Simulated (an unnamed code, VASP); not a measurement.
# NaH: VASP beside the unnamed code

Wanted: the spread between two codes on one cell, functional and k mesh. The cell comes out of the VASP series on this material, whose earlier steps may have relaxed, scaled or displaced it; both programs get it as it stands.

Main program and level: unnamed code; plane waves, with VASP 6.6.1 beside it; band structure at HSE06.

## 1. Set-up

Symmetry: Fm-3m, No. 225, cubic system. Conventional cell: a = 4.880 Å, b = 4.880 Å, c = 4.880 Å, α = 90.00°, β = 90.00°, γ = 90.00°. Nearest to Na lie 6 H at 2.44 Å. Nearest to H lie 6 Na at 2.44 Å. Farther neighbours are not listed.

Structure file:

```
Na H
1.0
     0.00000    2.44000    2.44000
     2.44000    0.00000    2.44000
     2.44000    2.44000    0.00000
Na H
1 1
Cartesian
  0.0000 0.0000 0.0000
  2.4400 2.4400 2.4400
```

## 2. VASP: band structure, HSE06

Levels along a path test the potential and the projectors away from the mesh points.

Lines of VASP's logs that name or quote its potential files are left out.

INCAR reads:

```
SYSTEM = NaH
PREC = Accurate
ENCUT = 400
EDIFF = 1E-06
NELM = 100
ISMEAR = 0
SIGMA = 0.02
LREAL = .FALSE.
ALGO = Normal
LHFCALC = .TRUE.
AEXX = 0.25
GGA = PE
HFSCREEN = 0.2
LASPH = .TRUE.
NBANDS = 10
PRECFOCK = Fast
LORBIT = 11
LWAVE = .FALSE.
LCHARG = .FALSE.
KPAR = 4
ISIF = 2
```

POSCAR reads:

```
NaH
1.0
    0.0000000000      2.4400000000      2.4400000000
    2.4400000000      0.0000000000      2.4400000000
    2.4400000000      2.4400000000      0.0000000000
Na H
1 1
Direct
    0.0000000000      0.0000000000      0.0000000000
    0.5000000000      0.5000000000      0.5000000000
```

KPOINTS reads:

```
Automatic mesh
0
Gamma
6 6 6
0 0 0
```

KPOINTS_OPT reads:

```
Line mode
8
Line-mode
Reciprocal
  0.00000000   0.00000000   0.00000000 GAMMA
  0.50000000   0.00000000   0.50000000 X

  0.50000000   0.00000000   0.50000000 X
  0.50000000   0.25000000   0.75000000 W

  0.50000000   0.25000000   0.75000000 W
  0.37500000   0.37500000   0.75000000 K

  0.37500000   0.37500000   0.75000000 K
  0.00000000   0.00000000   0.00000000 GAMMA

  0.00000000   0.00000000   0.00000000 GAMMA
  0.50000000   0.50000000   0.50000000 L

  0.50000000   0.50000000   0.50000000 L
  0.62500000   0.25000000   0.62500000 U

  0.62500000   0.25000000   0.62500000 U
  0.50000000   0.25000000   0.75000000 W

  0.50000000   0.25000000   0.75000000 W
  0.50000000   0.50000000   0.50000000 L

  0.50000000   0.50000000   0.50000000 L
  0.37500000   0.37500000   0.75000000 K

  0.62500000   0.25000000   0.62500000 U
  0.50000000   0.00000000   0.50000000 X
```

The projector-augmented-wave data sets are Na_pv and H (PBE family, release 64).

Launch:

```bash
$ mpirun -np 4 vasp_std
```

Numbers of over 12 decimals in the logs are rounded to 6 here.

Output:

```text
[banner, memory and clock lines left out]
running    4 mpi-ranks, on    1 nodes
 distrk:  each k-point on    1 cores,    4 groups
 distr:  one band on    1 cores,    1 groups

 POSCAR found type information on POSCAR NaH
 POSCAR found :  2 types and       2 ions
 LDA part: xc-table for (Slater+PW92), standard interpolation
 found WAVECAR, reading the header
 POSCAR, INCAR and KPOINTS ok, starting setup
 FFT: planning ... GRIDC
 FFT: planning ... GRID_SOFT
 FFT: planning ... GRID
 reading WAVECAR
 the WAVECAR file was read successfully
 initial charge from wavefunction
 entering main loop
       N       E                     dE             d eps       ncg     rms          rms(c)
DAV:   1    -0.576856038216E+01   -0.57686E+01   -0.15502E-01   320   0.327E+00    0.191E-01
DAV:   2    -0.576868875611E+01   -0.12837E-03   -0.39006E-03   350   0.875E-01    0.105E-01
DAV:   3    -0.576849864488E+01    0.19011E-03   -0.54375E-04   358   0.416E-01    0.534E-02
DAV:   4    -0.576849028574E+01    0.83591E-05   -0.84778E-05   354   0.157E-01    0.302E-02
DAV:   5    -0.576849633424E+01   -0.60485E-05   -0.13413E-05   346   0.541E-02    0.185E-02
DAV:   6    -0.576850038305E+01   -0.40488E-05   -0.27565E-06   332   0.196E-02    0.118E-02
DAV:   7    -0.576850238877E+01   -0.20057E-05   -0.74746E-07   310   0.776E-03    0.755E-03
DAV:   8    -0.576850330863E+01   -0.91986E-06   -0.25656E-07   172   0.362E-03
   1 F= -.57685033E+01 E0= -.57685033E+01  d E =-.248347E-12
 Start KPOINTS_OPT (optional k-point list driver)
k-point batch [1-16\80]
       N       E                     dE             ncg
DAV:   1    -0.196145853017E+04   -0.56747E+04      332
DAV:   2    -0.261937273415E+04   -0.65791E+03      332
DAV:   3    -0.263661001306E+04   -0.17237E+02      378
DAV:   4    -0.263675887451E+04   -0.14886E+00      400
DAV:   5    -0.263676005541E+04   -0.11809E-02      404
DAV:   6    -0.263676007192E+04   -0.16513E-04      396
DAV:   7    -0.263676007219E+04   -0.26311E-06      342
[...]
k-point batch [65-80\80]
       N       E                     dE             ncg
DAV:   1    -0.200661899735E+04   -0.67270E+04      320
DAV:   2    -0.259873919936E+04   -0.59212E+03      330
DAV:   3    -0.261211532832E+04   -0.13376E+02      372
DAV:   4    -0.261223454639E+04   -0.11922E+00      366
DAV:   5    -0.261223560228E+04   -0.10559E-02      374
DAV:   6    -0.261223561839E+04   -0.16104E-04      376
DAV:   7    -0.261223561864E+04   -0.25507E-06      280
```

From OUTCAR (step 2):

```text
ion  position               nearest neighbor table
   1  0.000  0.000  0.000-
   2  0.500  0.500  0.500-

  LATTYP: Found a face centered cubic cell.
 ALAT       =     4.8800000000

 Subroutine GETGRP returns: Found 48 space group operations
 (whereof 48 operations were pure point group operations)

The static configuration has the point symmetry O_h .

 Found     16 irreducible k-points:

   k-points           NKPTS =     16   k-points in BZ     NKDIM =    216   number of bands    NBANDS=     10

   dimension x,y,z NGX =    24 NGY =   24 NGZ =   24
   dimension x,y,z NGXF=    48 NGYF=   48 NGZF=   48

   ENCUT  =  400.0 eV  29.40 Ry    5.42 a.u.   5.63  5.63  5.63*2*pi/ulx,y,z

   NELECT =       8.0000    total number of electrons

 k-points in reciprocal lattice and weights: Automatic mesh
   0.00000000  0.00000000  0.00000000       0.005
   0.16666667  0.00000000  0.00000000       0.037
   0.33333333  0.00000000  0.00000000       0.037
   0.50000000  0.00000000  0.00000000       0.019
   0.16666667  0.16666667  0.00000000       0.028
   0.33333333  0.16666667  0.00000000       0.111
   0.50000000  0.16666667  0.00000000       0.111
  -0.33333333  0.16666667  0.00000000       0.111
  -0.16666667  0.16666667  0.00000000       0.056
[...]
-0.33333333  0.33333333  0.16666667       0.111
  -0.33333333  0.50000000  0.16666667       0.056

  exchange ACFDT corr.  =         0.00000000  see jH, gK, PRB 81, 115126

 average (electrostatic) potential at core
       1 -42.9571       2 -30.2446

 E-fermi :  -1.8976

 k-point     1 :       0.0000    0.0000    0.0000
  band No.  band energies     occupation
      1     -26.4057      2.00000
      2     -26.4057      2.00000
      3     -26.4057      2.00000
      4      -5.8165      2.00000
      5       9.7692      0.00000
      6      14.8236      0.00000
      7      14.8236      0.00000
      8      14.8236      0.00000
      9      15.7652      0.00000
    ...

 k-point     2 :       0.1667    0.0000    0.0000
  band No.  band energies     occupation
      1     -26.4259      2.00000
      2     -26.4080      2.00000
      3     -26.4080      2.00000
      4      -5.3024      2.00000
      5       8.1095      0.00000
      6      11.5634      0.00000
      7      13.7452      0.00000
      8      13.7453      0.00000
      9      16.9693      0.00000
    ...

 k-point     3 :       0.3333    0.0000    0.0000
  band No.  band energies     occupation
      1     -26.4654      2.00000
      2     -26.4126      2.00000
      3     -26.4126      2.00000
      4      -3.9434      2.00000
      5       4.6774      0.00000
      6      10.3146      0.00000
      7      12.9234      0.00000
      8      12.9234      0.00000
      9      16.1042      0.00000
    ...

  Total       -0.2677234     -0.2677234     -0.2677234     -0.0000000      0.0000000      0.0000000
  in kB      -14.7637744    -14.7637744    -14.7637744     -0.0000000      0.0000000      0.0000000
  external PRESSURE =     -14.7637744 kB  Pullay stress =       0.0000000 kB

  energy-cutoff  :      400.00
  volume of cell :       29.05
      direct lattice vectors                 reciprocal lattice vectors
     0.000000000  2.440000000  2.440000000    -0.204918033  0.204918033  0.204918033
     2.440000000  0.000000000  2.440000000     0.204918033 -0.204918033  0.204918033
     2.440000000  2.440000000  0.000000000     0.204918033  0.204918033 -0.204918033

 POSITION                                       TOTAL-FORCE (eV/Angst)
 -----------------------------------------------------------------------------------
      0.00000      0.00000      0.00000        -0.000000      0.000000      0.000000
      2.44000      2.44000      2.44000         0.000000     -0.000000     -0.000000
 -----------------------------------------------------------------------------------
    total drift:                                0.000000      0.000000      0.000000

  FREE ENERGIE OF THE ION-ELECTRON SYSTEM (eV)
  ---------------------------------------------------
  free  energy   TOTEN  =        -5.7685033086 eV

  energy  without entropy=       -5.7685033086  energy(sigma->0) =       -5.76850331

 total charge
# of ion       s       p       d       tot
------------------------------------------
    1        0.056   5.991   0.000   6.046
    2        0.513   0.000   0.000   0.514
--------------------------------------------------
tot          0.569   5.991   0.000   6.560

[... 3 further parts left out ...]
```

The run ends at a pressure of -1.48 GPa.

(Continued in part 2 of 2.)

[Lines on the potential files, build, host, timing and source positions are cut from VASP's logs without a mark.]

[Logs are printed without paths, hosts, clocks, repeated set-up lines and the standing remarks that a program may print on its own settings, such as how far it seeks lower states.]

[Hosts, paths, dates, database ids (printed as entryN), source tags and the programs' standing remarks are cut or masked in the printed files.]
